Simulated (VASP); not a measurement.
# NbN: how cutoff and mesh change the relaxed cell, part 2 of 2

Aim: test the relaxed volume of NbN against cutoff and mesh. The starting structure is a measured crystal structure from the Crystallography Open Database.

VASP 6.6.1.

Results so far: reference 10.49 Å³ an atom; a cutoff of 400 eV 10.39 Å³ an atom; a 6×6×6 mesh 10.50 Å³ an atom.

## (5) Relaxation with a cutoff of 680 eV

Level of this step: PBEsol; plane waves and PAW (Nb_sv, N) (VASP).

Against step 2 the input has ENCUT = 680.

The input, INCAR:

```
SYSTEM = NbN
PREC = Accurate
ENCUT = 680
EDIFF = 1E-06
NELM = 100
ISMEAR = 1
SIGMA = 0.1
LREAL = .FALSE.
ALGO = Normal
GGA = PS
NBANDS = 15
LORBIT = 11
LWAVE = .FALSE.
LCHARG = .FALSE.
KPAR = 2
IBRION = 2
NSW = 50
ISIF = 3
EDIFFG = -0.01
```

The input, POSCAR:

```
NbN
1.0
    0.0000000000      2.1945000000      2.1945000000
    2.1945000000      0.0000000000      2.1945000000
    2.1945000000      2.1945000000      0.0000000000
Nb N
1 1
Direct
    0.5000000000      0.5000000000      0.5000000000
    0.0000000000      0.0000000000      0.0000000000
```

The input, KPOINTS:

```
Automatic mesh
0
Gamma
10 10 10
0 0 0
```

Potentials, in the order of the species: Nb_sv and N (PBE family, release 64).

On the command line:

```sh
mpirun -np 2 vasp_std
```

What it wrote:

```text
[... set-up lines as in an earlier step ...]
 entering main loop
       N       E                     dE             d eps       ncg     rms          rms(c)
DAV:   1     0.181621279588E+03    0.18162E+03   -0.11817E+04  1410   0.155E+03
DAV:   2    -0.129221673181E+02   -0.19454E+03   -0.18594E+03  1599   0.489E+02
DAV:   3    -0.248914962476E+02   -0.11969E+02   -0.11565E+02  2518   0.993E+01
DAV:   4    -0.251708052306E+02   -0.27931E+00   -0.27836E+00  1838   0.125E+01
[...]
DAV:  11    -0.219100378621E+02    0.35522E-04   -0.15473E-04  1959   0.120E-01    0.347E-02
DAV:  12    -0.219100378019E+02    0.60180E-07   -0.10867E-05  1821   0.393E-02    0.707E-03
DAV:  13    -0.219100377829E+02    0.18968E-07   -0.44326E-07  1281   0.961E-03
   1 F= -.21910038E+02 E0= -.21909227E+02  d E =-.219100E+02
[...]
N       E                     dE             d eps       ncg     rms          rms(c)
DAV:   1    -0.219876224702E+02   -0.77585E-01   -0.27261E+00  1970   0.225E+01    0.244E+00
[...]
2 F= -.21904520E+02 E0= -.21903706E+02  d E =0.551789E-02
 trial-energy change:    0.005518  1 .order    0.005616   -0.009074    0.020305
 step:   0.3131(harm=  0.3088)  dis= 0.00000  next Energy=   -21.911461 (dE=-0.142E-02)
[...]
N       E                     dE             d eps       ncg     rms          rms(c)
DAV:   1    -0.219511090709E+02   -0.46589E-01   -0.12908E+00  1935   0.155E+01    0.163E+00
DAV:   2    -0.219171373704E+02    0.33972E-01   -0.10166E-01  1853   0.436E+00    0.625E-01
DAV:   3    -0.219101806703E+02    0.69567E-02   -0.35384E-02  2268   0.168E+00    0.190E-01
DAV:   4    -0.219106654872E+02   -0.48482E-03   -0.17799E-03  2372   0.455E-01    0.180E-01
DAV:   5    -0.219110947478E+02   -0.42926E-03   -0.40067E-04  2170   0.139E-01    0.108E-01
DAV:   6    -0.219114595096E+02   -0.36476E-03   -0.79105E-04  2487   0.231E-01    0.110E-02
DAV:   7    -0.219114623809E+02   -0.28713E-05   -0.46951E-05  1794   0.507E-02    0.801E-03
DAV:   8    -0.219114611598E+02    0.12211E-05   -0.43692E-06  2062   0.205E-02    0.579E-03
DAV:   9    -0.219114619466E+02   -0.78680E-06   -0.25684E-07  1174   0.620E-03
   3 F= -.21911462E+02 E0= -.21910650E+02  d E =-.142416E-02
[...]
reached required accuracy - stopping structural energy minimisation
```

Run time: 35 s. Hardware: 2 MPI ranks of AMD EPYC 7R43, shared host; peak memory 0.28 GiB.

OUTCAR, selected parts (step 5):

```text
  Total       -0.0018336     -0.0018336     -0.0018336      0.0000000      0.0000000     -0.0000000
  in kB       -0.1401122     -0.1401122     -0.1401122      0.0000000      0.0000000     -0.0000000
  external PRESSURE =      -0.1401122 kB  Pullay stress =       0.0000000 kB

 POSITION                                       TOTAL-FORCE (eV/Angst)
 -----------------------------------------------------------------------------------
      2.18863      2.18863      2.18863         0.000000     -0.000000      0.000000
      0.00000      0.00000      0.00000        -0.000000      0.000000     -0.000000
 -----------------------------------------------------------------------------------
    total drift:                                0.000000      0.000000      0.000000

  FREE ENERGIE OF THE ION-ELECTRON SYSTEM (eV)
  ---------------------------------------------------
  free  energy   TOTEN  =       -21.9114619466 eV

  energy  without entropy=      -21.9090265351  energy(sigma->0) =      -21.91065014

[... 2 parts as in an earlier step ...]

[... 2 further parts left out ...]
[key lines of the parts left out:]
E-fermi :  14.0613
```

With a cutoff of 680 eV the cell ends at 10.484 Å³ an atom, -0.05 % from the reference; the bulk modulus is 336.7 GPa against 334.7 GPa.

## (6) Relaxation with a 16×16×16 mesh

Against step 2 the input has a 16×16×16 mesh.

INCAR, as its differences from that of step 5:

```diff
@@ -2,3 +2,3 @@
 PREC = Accurate
-ENCUT = 680
+ENCUT = 520
 EDIFF = 1E-06
```

POSCAR is that of step 5.

The input, KPOINTS:

```
Automatic mesh
0
Gamma
16 16 16
0 0 0
```

On the command line:

```sh
mpirun -np 2 vasp_std
```

What it wrote:

```text
[... set-up lines as in an earlier step ...]
 entering main loop
       N       E                     dE             d eps       ncg     rms          rms(c)
DAV:   1     0.151451891897E+03    0.15145E+03   -0.10304E+04  4366   0.128E+03
DAV:   2    -0.154115849166E+02   -0.16686E+03   -0.15988E+03  5246   0.430E+02
DAV:   3    -0.249945232051E+02   -0.95829E+01   -0.94065E+01  7755   0.845E+01
DAV:   4    -0.251532150700E+02   -0.15869E+00   -0.15846E+00  5394   0.903E+00
[...]
DAV:  10    -0.218976562096E+02    0.18251E-03   -0.21982E-03  5339   0.582E-01    0.679E-02
DAV:  11    -0.218976191357E+02    0.37074E-04   -0.13141E-04  5862   0.109E-01    0.328E-02
DAV:  12    -0.218976193873E+02   -0.25160E-06   -0.90565E-06  5667   0.313E-02
   1 F= -.21897619E+02 E0= -.21897305E+02  d E =-.218976E+02
[...]
N       E                     dE             d eps       ncg     rms          rms(c)
DAV:   1    -0.219672099900E+02   -0.69591E-01   -0.24638E+00  6086   0.211E+01    0.232E+00
[...]
DAV:   9    -0.218924632909E+02    0.38773E-06   -0.45445E-07  3930   0.779E-03
   2 F= -.21892463E+02 E0= -.21892144E+02  d E =0.515610E-02
 trial-energy change:    0.005156  1 .order    0.005144   -0.008207    0.018495
 step:   0.3074(harm=  0.3074)  dis= 0.00000  next Energy=   -21.898881 (dE=-0.126E-02)
[...]
N       E                     dE             d eps       ncg     rms          rms(c)
DAV:   1    -0.219353263326E+02   -0.42863E-01   -0.11858E+00  6030   0.146E+01    0.157E+00
DAV:   2    -0.219039406561E+02    0.31386E-01   -0.90595E-02  5565   0.397E+00    0.592E-01
DAV:   3    -0.218975918195E+02    0.63488E-02   -0.34726E-02  6916   0.165E+00    0.206E-01
DAV:   4    -0.218981377633E+02   -0.54594E-03   -0.11120E-03  6660   0.322E-01    0.165E-01
DAV:   5    -0.218985912190E+02   -0.45346E-03   -0.44225E-04  7064   0.133E-01    0.873E-02
DAV:   6    -0.218988493133E+02   -0.25809E-03   -0.61695E-04  7964   0.201E-01    0.118E-02
DAV:   7    -0.218988488229E+02    0.49032E-06   -0.20067E-05  5434   0.370E-02    0.584E-03
DAV:   8    -0.218988479495E+02    0.87348E-06   -0.33851E-06  6445   0.165E-02
   3 F= -.21898848E+02 E0= -.21898532E+02  d E =-.122856E-02
[...]
reached required accuracy - stopping structural energy minimisation
```

Elapsed: 58 s, on 2 MPI ranks; peak memory 0.28 GiB.

Parts of OUTCAR (step 6):

```text
  Total       -0.0026520     -0.0026520     -0.0026520      0.0000000      0.0000000      0.0000000
  in kB       -0.2025382     -0.2025382     -0.2025382      0.0000000      0.0000000      0.0000000
  external PRESSURE =      -0.2025382 kB  Pullay stress =       0.0000000 kB

 POSITION                                       TOTAL-FORCE (eV/Angst)
 -----------------------------------------------------------------------------------
      2.18902      2.18902      2.18902         0.000000      0.000000      0.000000
      0.00000      0.00000      0.00000         0.000000      0.000000     -0.000000
 -----------------------------------------------------------------------------------
    total drift:                                0.000000     -0.000000      0.000000

  FREE ENERGIE OF THE ION-ELECTRON SYSTEM (eV)
  ---------------------------------------------------
  free  energy   TOTEN  =       -21.8988479495 eV

  energy  without entropy=      -21.8979011904  energy(sigma->0) =      -21.89853236

[... 1 part as in an earlier step ...]

[... 3 further parts left out ...]
[key lines of the parts left out:]
E-fermi :  14.0443
```

With a 16×16×16 mesh the cell ends at 10.489 Å³ an atom, +0.00 % from the reference; the bulk modulus is 334.5 GPa against 334.7 GPa.

## (7) Comparison

```csv
run,volume (Å³/atom),change (%),bulk modulus (GPa),pressure left (GPa),core minutes
reference,10.489,-,334.7,-0.01,0.647
a cutoff of 400 eV,10.387,-0.97,343.4,-0.1,0.48
a 6×6×6 mesh,10.503,0.13,334.7,0.0,0.273
a cutoff of 680 eV,10.484,-0.05,336.7,-0.01,1.17
a 16×16×16 mesh,10.489,0.0,334.5,-0.02,1.93
```

Core minutes are wall time times ranks, summed over the relaxations behind a row (those for a bulk modulus apart), on shared hosts.

## (8) Summary of results

```yaml
volume_of_the_reference: 10.49 Å³/atom
volume_against_the_reference_a_cutoff_of_400_ev: -0.97 %
volume_against_the_reference_a_6x6x6_mesh: +0.13 %
volume_against_the_reference_a_cutoff_of_680_ev: -0.05 %
volume_against_the_reference_a_16x16x16_mesh: +0.00 %
```

In words: The volume moves most with a cutoff of 400 eV: -0.97 % against the reference (520 eV, 10×10×10 mesh). On finer settings it changes by -0.05 % with a cutoff of 680 eV and +0.00 % with a 16×16×16 mesh. The relaxations stop with up to 0.10 GPa left, which at the bulk modulus found here is 0.03 % of the volume. A cell that shrinks at the lower cutoff is the usual mark of Pulay stress, the error that a plane-wave basis makes when it is kept while the volume changes. The bulk modulus is more sensitive: it changes by +2.6 % with a cutoff of 400 eV. Further runs on this material are not shown.

[Lines on the potential files, build, host, timing and source positions are cut from VASP's logs without a mark.]

[Logs are printed without paths, hosts, clocks, repeated set-up lines and the standing remarks that a program may print on its own settings, such as how far it seeks lower states.]

[Hosts, paths, dates, database ids (printed as entryN), source tags and the programs' standing remarks are cut or masked in the printed files.]
